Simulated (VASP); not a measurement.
# CuPd (Pm-3m) in VASP: further runs

The runs below take CuPd through relaxation of the atoms, with r2SCAN.

Everything below comes from runs of VASP 6.6.1. Logs are shortened: lines on timing, memory, paths and dates and some standing lists are left out, and cuts for length are marked.

## Step 1: The cell of the first run

It takes space group Pm-3m (No. 221, cubic). The conventional cell has a = 2.830 Å, b = 2.830 Å, c = 2.830 Å, α = 90.00°, β = 90.00°, γ = 90.00°. Cu (site symmetry m-3m) has 8 Pd at 2.45 Å and 6 Cu at 2.83 Å within 3.2 Å. Within 3.2 Å of Pd (site symmetry m-3m) lie 8 Cu at 2.45 Å and 6 Pd at 2.83 Å.

## Step 2: Relaxation of the atoms, r2SCAN

Contents of POSCAR:

```
CuPd
1.0
    2.8304374927      0.0000000000      0.0000000000
    0.0000000000      2.8304374927      0.0000000000
    0.0000000000      0.0000000000      2.8304374927
Cu Pd
1 1
Direct
    0.0000000000      0.0000000000      0.0000000000
    0.5000000000      0.5000000000      0.5000000000
```

Contents of INCAR.step1:

```
ALGO = Normal
EDIFF = 1E-4
ENCUT = 520
GGA = PE
ISMEAR = -1
LASPH = True
LCHARG = False
LREAL = False
LWAVE = True
NELM = 60
PREC = Accurate
SIGMA = 0.05
```

Contents of INCAR.step2:

```
ALGO = Normal
EDIFF = 1E-7
EDIFFG = -0.01
ENCUT = 520
IBRION = 2
ISIF = 2
ISMEAR = -1
ISTART = 1
LASPH = True
LCHARG = False
LMIXTAU = True
LREAL = False
LWAVE = False
METAGGA = R2SCAN
NELM = 60
NSW = 50
PREC = Accurate
SIGMA = 0.05
```

Contents of KPOINTS:

```
k-points
0
Gamma
  12 12 12
```

Potentials or basis: VASP PAW PBE potentials, release 64 (Cu, Pd).

Started as:

```bash
cat potpaw_PBE.64/Cu/POTCAR potpaw_PBE.64/Pd/POTCAR > POTCAR
cp INCAR.step1 INCAR
mpirun -np 1 vasp_std > vasp.out
cp INCAR.step2 INCAR
mpirun -np 1 vasp_std > vasp.out
```

OUTCAR:

```text
EDIFF = 1E-7
   EDIFFG = -0.01
   ENCUT = 520
   IBRION = 2
   ISIF = 2
   ISMEAR = -1
   ISTART = 1
   LASPH = True
   LREAL = False
   METAGGA = R2SCAN
   NELM = 60
   NSW = 50
   PREC = Accurate

 ion  position               nearest neighbor table
   1  0.000  0.000  0.000-   2 2.45   2 2.45   2 2.45   2 2.45   2 2.45   2 2.45   2 2.45   2 2.45

   2  0.500  0.500  0.500-   1 2.45   1 2.45   1 2.45   1 2.45   1 2.45   1 2.45   1 2.45   1 2.45

  LATTYP: Found a simple cubic cell.
 ALAT       =     2.8304374927

  Lattice vectors:

 A1 = (   2.8304374927,   0.0000000000,   0.0000000000)
 A2 = (   0.0000000000,   2.8304374927,   0.0000000000)
 A3 = (   0.0000000000,   0.0000000000,   2.8304374927)

Analysis of symmetry for initial positions (statically):
=====================================================================
 Subroutine PRICEL returns:
 Original cell was already a primitive cell.

 Routine SETGRP: Setting up the symmetry group for a
 simple cubic supercell.

 Subroutine GETGRP returns: Found 48 space group operations
 (whereof 48 operations were pure point group operations)
 out of a pool of 48 trial point group operations.

The static configuration has the point symmetry O_h .

Analysis of symmetry for dynamics (positions and initial velocities):
=====================================================================
 Subroutine PRICEL returns:
 Original cell was already a primitive cell.

 Routine SETGRP: Setting up the symmetry group for a
 simple cubic supercell.

 Subroutine GETGRP returns: Found 48 space group operations
 (whereof 48 operations were pure point group operations)
 out of a pool of 48 trial point group operations.

The dynamic configuration has the point symmetry O_h .

 Subroutine INISYM returns: Found 48 space group operations
 (whereof 48 operations are pure point group operations),
 and found     1 'primitive' translations

----------------------------------------------------------------------------------------

                                     Primitive cell

  volume of cell :      22.6757

  direct lattice vectors                    reciprocal lattice vectors
     2.830437493  0.000000000  0.000000000     0.353302273  0.000000000  0.000000000
     0.000000000  2.830437493  0.000000000     0.000000000  0.353302273  0.000000000
     0.000000000  0.000000000  2.830437493     0.000000000  0.000000000  0.353302273

  length of vectors
     2.830437493  2.830437493  2.830437493     0.353302273  0.353302273  0.353302273

  position of ions in fractional coordinates (direct lattice)
     0.000000000  0.000000000  0.000000000
     0.500000000  0.500000000  0.500000000

  ion indices of the primitive-cell ions
   primitive index   ion index
                 1           1
                 2           2

----------------------------------------------------------------------------------------

 KPOINTS: k-points

Automatic generation of k-mesh.
 Grid dimensions read from file:
 generate k-points for:   12   12   12

 Generating k-lattice:

  Cartesian coordinates                     Fractional coordinates (reciprocal lattice)
     0.029441856  0.000000000  0.000000000     0.083333333  0.000000000  0.000000000
     0.000000000  0.029441856  0.000000000     0.000000000  0.083333333  0.000000000
     0.000000000  0.000000000  0.029441856     0.000000000  0.000000000  0.083333333

  Length of vectors
     0.029441856  0.029441856  0.029441856

  Shift w.r.t. Gamma in fractional coordinates (k-lattice)
     0.000000000  0.000000000  0.000000000

 Subroutine IBZKPT returns following result:
 ===========================================

 Found     84 irreducible k-points:

 Following reciprocal coordinates:
            Coordinates               Weight
  0.000000  0.000000  0.000000      1.000000
  0.083333  0.000000  0.000000      6.000000
  0.166667  0.000000  0.000000      6.000000
  0.250000  0.000000  0.000000      6.000000
  0.333333  0.000000  0.000000      6.000000
  0.416667  0.000000  0.000000      6.000000
[... 16 lines left out ...]
  0.333333  0.333333  0.000000     12.000000
  0.416667  0.333333  0.000000     24.000000
 [... further k-points ...]
   k-points           NKPTS =     84   k-points in BZ     NKDIM =     84   number of bands    NBANDS=     14
   number of dos      NEDOS =    301   number of ions     NIONS =      2
   total plane-waves  NPLWV =  13824
   dimension x,y,z NGX =    24 NGY =   24 NGZ =   24
   dimension x,y,z NGXF=    48 NGYF=   48 NGZF=   48
   ions per type =               1   1
   NGX,Y,Z   is equivalent  to a cutoff of  14.10, 14.10, 14.10 a.u.
   NGXF,Y,Z  is equivalent  to a cutoff of  28.19, 28.19, 28.19 a.u.
 SYSTEM =  unknown system
   PREC   = accura    normal or accurate (medium, high low for compatibility)
   ISTART =      1    job   : 0-new  1-cont  2-samecut
   ICHARG =      0    charge: 1-file 2-atom 10-const
   ISPIN  =      1    spin polarized calculation?
   LNONCOLLINEAR =      F non collinear calculations
   LSORBIT =      F    spin-orbit coupling
   LASPH  =      T    aspherical Exc in radial PAW
   ENCUT  =  520.0 eV  38.22 Ry    6.18 a.u.   5.26  5.26  5.26*2*pi/ulx,y,z
   NELM   =     60;   NELMIN=  2; NELMDL=  0     # of ELM steps
   EDIFF  = 0.1E-06   stopping-criterion for ELM
   LREAL  =      F    real-space projection
   EDIFFG = -.1E-01   stopping-criterion for IOM
   NSW    =     50    number of steps for IOM
   IBRION =      2    ionic relax: 0-MD 1-quasi-New 2-CG
   NFREE  =      1    steps in history (QN), initial steepest desc. (CG)
   ISIF   =      2    stress and relaxation
   ISYM   =      2    0-nonsym 1-usesym 2-fastsym
   POTIM  = 0.5000    time-step for ionic-motion
   TEBEG  =    0.0;   TEEND  =   0.0 temperature during run
   PSTRESS=    0.0 pullay stress
   NELECT =      21.0000    total number of electrons
   NUPDOWN=      -1.0000    fix difference up-down
   EMIN   =  10.00;   EMAX   =-10.00  energy-range for DOS
   EFERMI =   0.00;   METHOD = LEGACY
   ISMEAR =    -1;   SIGMA  =   0.05  broadening in eV -4-tet -1-fermi 0-gaus
   EFERMI_NEDOS =   21; number of points for ismear=-14 and -15
   IALGO  =     38    algorithm
   IMIX   =      4    mixing-type and parameters
     AMIX     =   0.40;   BMIX     =  1.00
     AMIX_MAG =   1.60;   BMIX_MAG =  1.00
  volume/ion in A,a.u.               =      11.34        76.51
  Fermi-wavevector in a.u.,A,eV,Ry     =   1.595736  3.015504 34.645511  2.546373
  Thomas-Fermi vector in A             =   2.693608
   LORBIT       =      0    0 simple, 1 ext, 2 COOP (PROOUT), +10 PAW based schemes
   METAGGA = R2SCAN    functional components
   LHFCALC =     F    Hartree Fock is set to
   AEXX    =    0.0000 exact exchange contribution
   IVDW    =     0    specifies the selected vdW correction
   LEPSILON=     F    determine dielectric tensor
   LRPA    =     F    only Hartree local field effects (RPA)
 conjugate gradient relaxation of ions
 non-spin polarized calculation
  energy-cutoff  :      520.00
  volume of cell :       22.68
 maximum number of plane-waves:       627
 NGX is ok and might be reduce to    24
   NGX = 11   NGY = 11   NGZ = 11

 number of electron      20.9999993 magnetization

 Free energy of the ion-electron system (eV)
  ---------------------------------------------------
  ext. energy  EPLUGINS =         0.00000000
  ---------------------------------------------------
  free energy    TOTEN  =       -33.61200573 eV

  energy without entropy =      -33.60199748  energy(sigma->0) =      -33.60700160

 E-fermi :  10.7234     XC(G=0): -15.0820

 val. band max:       10.7046309989   @ k =   0.5000   0.4167   0.0000
 cond. band min:      10.7431307358   @ k =   0.3333   0.3333   0.0000
 fundamental gap:      0.0384997369
 Fermi energy:        10.7233577501

 k-point     1 :       0.0000    0.0000    0.0000
  band No.  band energies     occupation
      1       1.5336      2.00000
      2       4.7527      2.00000
      3       4.7527      2.00000
      4       7.5975      2.00000
      5       7.5975      2.00000
      6       7.5975      2.00000
      7       9.2706      2.00000
      8       9.2706      2.00000
      9      10.6070      1.82232
     10      10.6070      1.82232
     11      10.6070      1.82232
     12      20.9955      0.00000
     13      20.9955      0.00000
     14      20.9955      0.00000

 k-point     2 :       0.0833    0.0000    0.0000
  band No.  band energies     occupation
      1       1.6922      2.00000
      2       4.8207      2.00000
      3       4.8457      2.00000
      4       7.5944      2.00000
      5       7.5944      2.00000
      6       7.6424      2.00000
      7       9.1956      2.00000
      8       9.3006      2.00000
      9      10.4386      1.99330
     10      10.4386      1.99330
     11      10.5556      1.93255
     12      20.1238      0.00000
     13      21.3386      0.00000
     14      21.3386      0.00000

 k-point     3 :       0.1667    0.0000    0.0000
  band No.  band energies     occupation
      1       2.1535      2.00000
      2       5.0203      2.00000
      3       5.1032      2.00000
      4       7.5920      2.00000
      5       7.5920      2.00000
      6       7.7739      2.00000
      7       8.9762      2.00000
      8       9.3869      2.00000
      9      10.0062      2.00000
     10      10.0062      2.00000
     11      10.4064      1.99648
     12      18.2429      0.00000
     13      22.2914      0.00000
     14      22.2914      0.00000

 k-point     4 :       0.2500    0.0000    0.0000
  band No.  band energies     occupation
      1       2.8704      2.00000
      2       5.3380      2.00000
      3       5.4580      2.00000
      4       7.6089      2.00000
      5       7.6089      2.00000
      6       7.9822      2.00000
      7       8.6297      2.00000
      8       9.4570      2.00000
      9       9.4570      2.00000
     10       9.5207      2.00000
     11      10.1738      1.99997
     12      16.1691      0.00000
     13      23.6943      0.00000
     14      23.6943      0.00000

 k-point     5 :       0.3333    0.0000    0.0000
  band No.  band energies     occupation
      1       3.7506      2.00000
      2       5.7468      2.00000
      3       5.7913      2.00000
      4       7.6706      2.00000
      5       7.6706      2.00000
      6       8.1903      2.00000
      7       8.2477      2.00000
      8       8.9162      2.00000
      9       8.9162      2.00000
     10       9.6929      2.00000
     11       9.8839      2.00000
[... 276 lines left out ...]
 k-point    22 :       0.5000    0.2500    0.0000
  band No.  band energies     occupation
      1       4.8704      2.00000
      2       5.3110      2.00000
      3       6.8428      2.00000
      4       7.0287      2.00000
      5       7.4517      2.00000
      6       7.8302      2.00000
      7       8.8623      2.00000
      8       8.8792      2.00000
      9      10.0132      2.00000
     10      10.3466      1.99893
     11      10.8187      0.25861
     12      12.2901      0.00000
     13      22.3059      0.00000
     14      23.0587      0.00000

 k-point    23 :       0.3333    0.3333    0.0000
  band No.  band energies     occupation
      1       4.4679      2.00000
      2       5.3250      2.00000
      3       6.6202      2.00000
      4       7.1286      2.00000
      5       7.4156      2.00000
      6       8.3914      2.00000
      7       8.8417      2.00000
      8       9.1290      2.00000
      9       9.4688      2.00000
     10       9.8547      2.00000
     11      10.7431      0.80481
     12      14.7280      0.00000
     13      19.3547      0.00000
     14      24.0591      0.00000

 k-point    24 :       0.4167    0.3333    0.0000
  band No.  band energies     occupation
      1       4.4625      2.00000
      2       5.2476      2.00000
      3       6.5390      2.00000
      4       6.8030      2.00000
      5       7.9844      2.00000
      6       8.6621      2.00000
      7       8.9645      2.00000
      8       9.2030      2.00000
      9      10.1295      1.99999
     10      10.2155      1.99992
     11      10.7034      1.19689
     12      13.3920      0.00000
     13      19.8418      0.00000
     14      22.4277      0.00000

 [... further k-points ...]
[... 5 lines left out ...]
  --------------------------------------------------------------------------------------
  -------------------------------------------------------------------------------------
  Total        5.8770063      5.8770063      5.8770063      0.0000000     -0.0000000      0.0000000
  in kB      415.2465541    415.2465541    415.2465541      0.0000000     -0.0000000      0.0000000
  external PRESSURE =     415.2465541 kB  Pullay stress =       0.0000000 kB

 VOLUME and BASIS-vectors are now :
 -----------------------------------------------------------------------------
  energy-cutoff  :      520.00
  volume of cell :       22.68
      direct lattice vectors                 reciprocal lattice vectors
     2.830437493  0.000000000  0.000000000     0.353302273  0.000000000  0.000000000
     0.000000000  2.830437493  0.000000000     0.000000000  0.353302273  0.000000000
     0.000000000  0.000000000  2.830437493     0.000000000  0.000000000  0.353302273

 POSITION                                       TOTAL-FORCE (eV/Angst)
 -----------------------------------------------------------------------------------
      0.00000      0.00000      0.00000         0.000000      0.000000      0.000000
      1.41522      1.41522      1.41522         0.000000      0.000000      0.000000
 -----------------------------------------------------------------------------------
    total drift:                                0.000000      0.000000     -0.000000

  FREE ENERGIE OF THE ION-ELECTRON SYSTEM (eV)
  ---------------------------------------------------
  free  energy   TOTEN  =       -33.6120057258 eV

  energy  without entropy=      -33.6019974795  energy(sigma->0) =      -33.60700160

 reached required accuracy - stopping structural energy minimisation
```

Wall time 35 s (1 thread of Intel Xeon 6975P-C (Granite Rapids), shared host); peak memory 0.16 GiB.

What came out:

```
Free energy             : -33.6120 eV
Pressure after relaxing : 41.5 GPa
Band gap on the k mesh  : zero (an odd number of electrons rules out a gap without spin polarisation)
```

Final structure:
```
Cu Pd
1.0
     2.83044    0.00000    0.00000
     0.00000    2.83044    0.00000
     0.00000    0.00000    2.83044
Cu Pd
1 1
Direct
  0.00000 0.00000 0.00000
  0.50000 0.50000 0.50000
```

Caveat: the relaxation stopped at its first step, so nothing moved; the PAW data sets were made with another functional, which shifts forces and pressure a little.

## Step 3: Relaxation of the atoms, r2SCAN

This run uses another cell than the first one, of 13.34 Å³/atom.

Contents of POSCAR:

```
CuPd
1.0
    2.9880000000      0.0000000000      0.0000000000
    0.0000000000      2.9880000000      0.0000000000
    0.0000000000      0.0000000000      2.9880000000
Cu Pd
1 1
Direct
    0.0000000000      0.0000000000      0.0000000000
    0.5000000000      0.5000000000      0.5000000000
```

Contents of INCAR.step1:

```
SYSTEM = CuPd
ALGO     = Normal         ! electronic algorithm
EDIFF    = 1E-4           ! SCF threshold, eV
ENCUT    = 520            ! plane-wave cutoff, eV
GGA      = PE             ! functional
ISMEAR   = -1             ! smearing method
LASPH    = .TRUE.         ! aspherical terms in the spheres
LCHARG   = .FALSE.        ! write CHGCAR
LREAL    = .FALSE.        ! projectors in reciprocal space
LWAVE    = .TRUE.         ! write WAVECAR
NELM     = 80             ! most SCF steps
PREC     = Accurate       ! precision mode
SIGMA    = 0.05           ! smearing width, eV
```

Contents of INCAR.step2:

```
SYSTEM = CuPd
ALGO     = Normal         ! electronic algorithm
EDIFF    = 1E-6           ! SCF threshold, eV
EDIFFG   = -0.01          ! ionic threshold
ENCUT    = 520            ! plane-wave cutoff, eV
IBRION   = 2              ! ionic algorithm
ISIF     = 2              ! what is computed and relaxed
ISMEAR   = -1             ! smearing method
ISTART   = 1            
LASPH    = .TRUE.         ! aspherical terms in the spheres
LCHARG   = .FALSE.        ! write CHGCAR
LMIXTAU  = .TRUE.       
LREAL    = .FALSE.        ! projectors in reciprocal space
LWAVE    = .FALSE.        ! write WAVECAR
METAGGA  = R2SCAN         ! meta-GGA
NELM     = 80             ! most SCF steps
NSW      = 50             ! ionic steps
PREC     = Accurate       ! precision mode
SIGMA    = 0.05           ! smearing width, eV
```

Contents of KPOINTS:

```
k-points
0
G
  12 12 12
  0 0 0
```

Potentials or basis: VASP PAW PBE potentials, release 64 (Cu, Pd).

Started as:

```bash
cat potpaw_PBE.64/Cu/POTCAR potpaw_PBE.64/Pd/POTCAR > POTCAR
cp INCAR.step1 INCAR
mpirun -np 1 vasp_std > vasp.out
cp INCAR.step2 INCAR
mpirun -np 1 vasp_std > vasp.out
```

It took 30 s on 1 thread of Intel Xeon 6975P-C (Granite Rapids), shared host; peak memory 0.16 GiB.

It converged, with:

```yaml
Free_energy: -34.0419 eV
Pressure_after_relaxing: -0.7 GPa
Band_gap_on_the_k_mesh: zero (an odd number of electrons rules out a gap without spin polarisation)
```

Final structure:
```xyz
2
Lattice="2.9880 0.0000 0.0000 0.0000 2.9880 0.0000 0.0000 0.0000 2.9880" Properties=species:S:1:pos:R:3 pbc="T T T"
Cu    0.0000    0.0000    0.0000
Pd    1.4940    1.4940    1.4940
```

Levels at points of the mesh, in eV from the Fermi level:
| k point | band 9 | band 10 | band 11 | band 12 | band 13 | band 14 |
| --- | --- | --- | --- | --- | --- | --- |
| (0.00, 0.00, 0.00) | -0.13 | -0.13 | -0.13 | 9.52 | 9.52 | 9.52 |
| (0.50, 0.00, 0.00) | -1.62 | -1.03 | -0.59 | 1.23 | 15.21 | 16.71 |
| (0.50, 0.50, 0.00) | 0.02 | 0.02 | 1.06 | 1.06 | 7.18 | 7.27 |
| (0.50, 0.50, 0.50) | -0.19 | -0.19 | 6.97 | 8.35 | 8.35 | 8.35 |

Caveat: the relaxation stopped at its first step, so nothing moved; the PAW data sets were made with another functional, which shifts forces and pressure a little.

The gap in the log of VASP goes by the Fermi energy; the results here count the filled bands.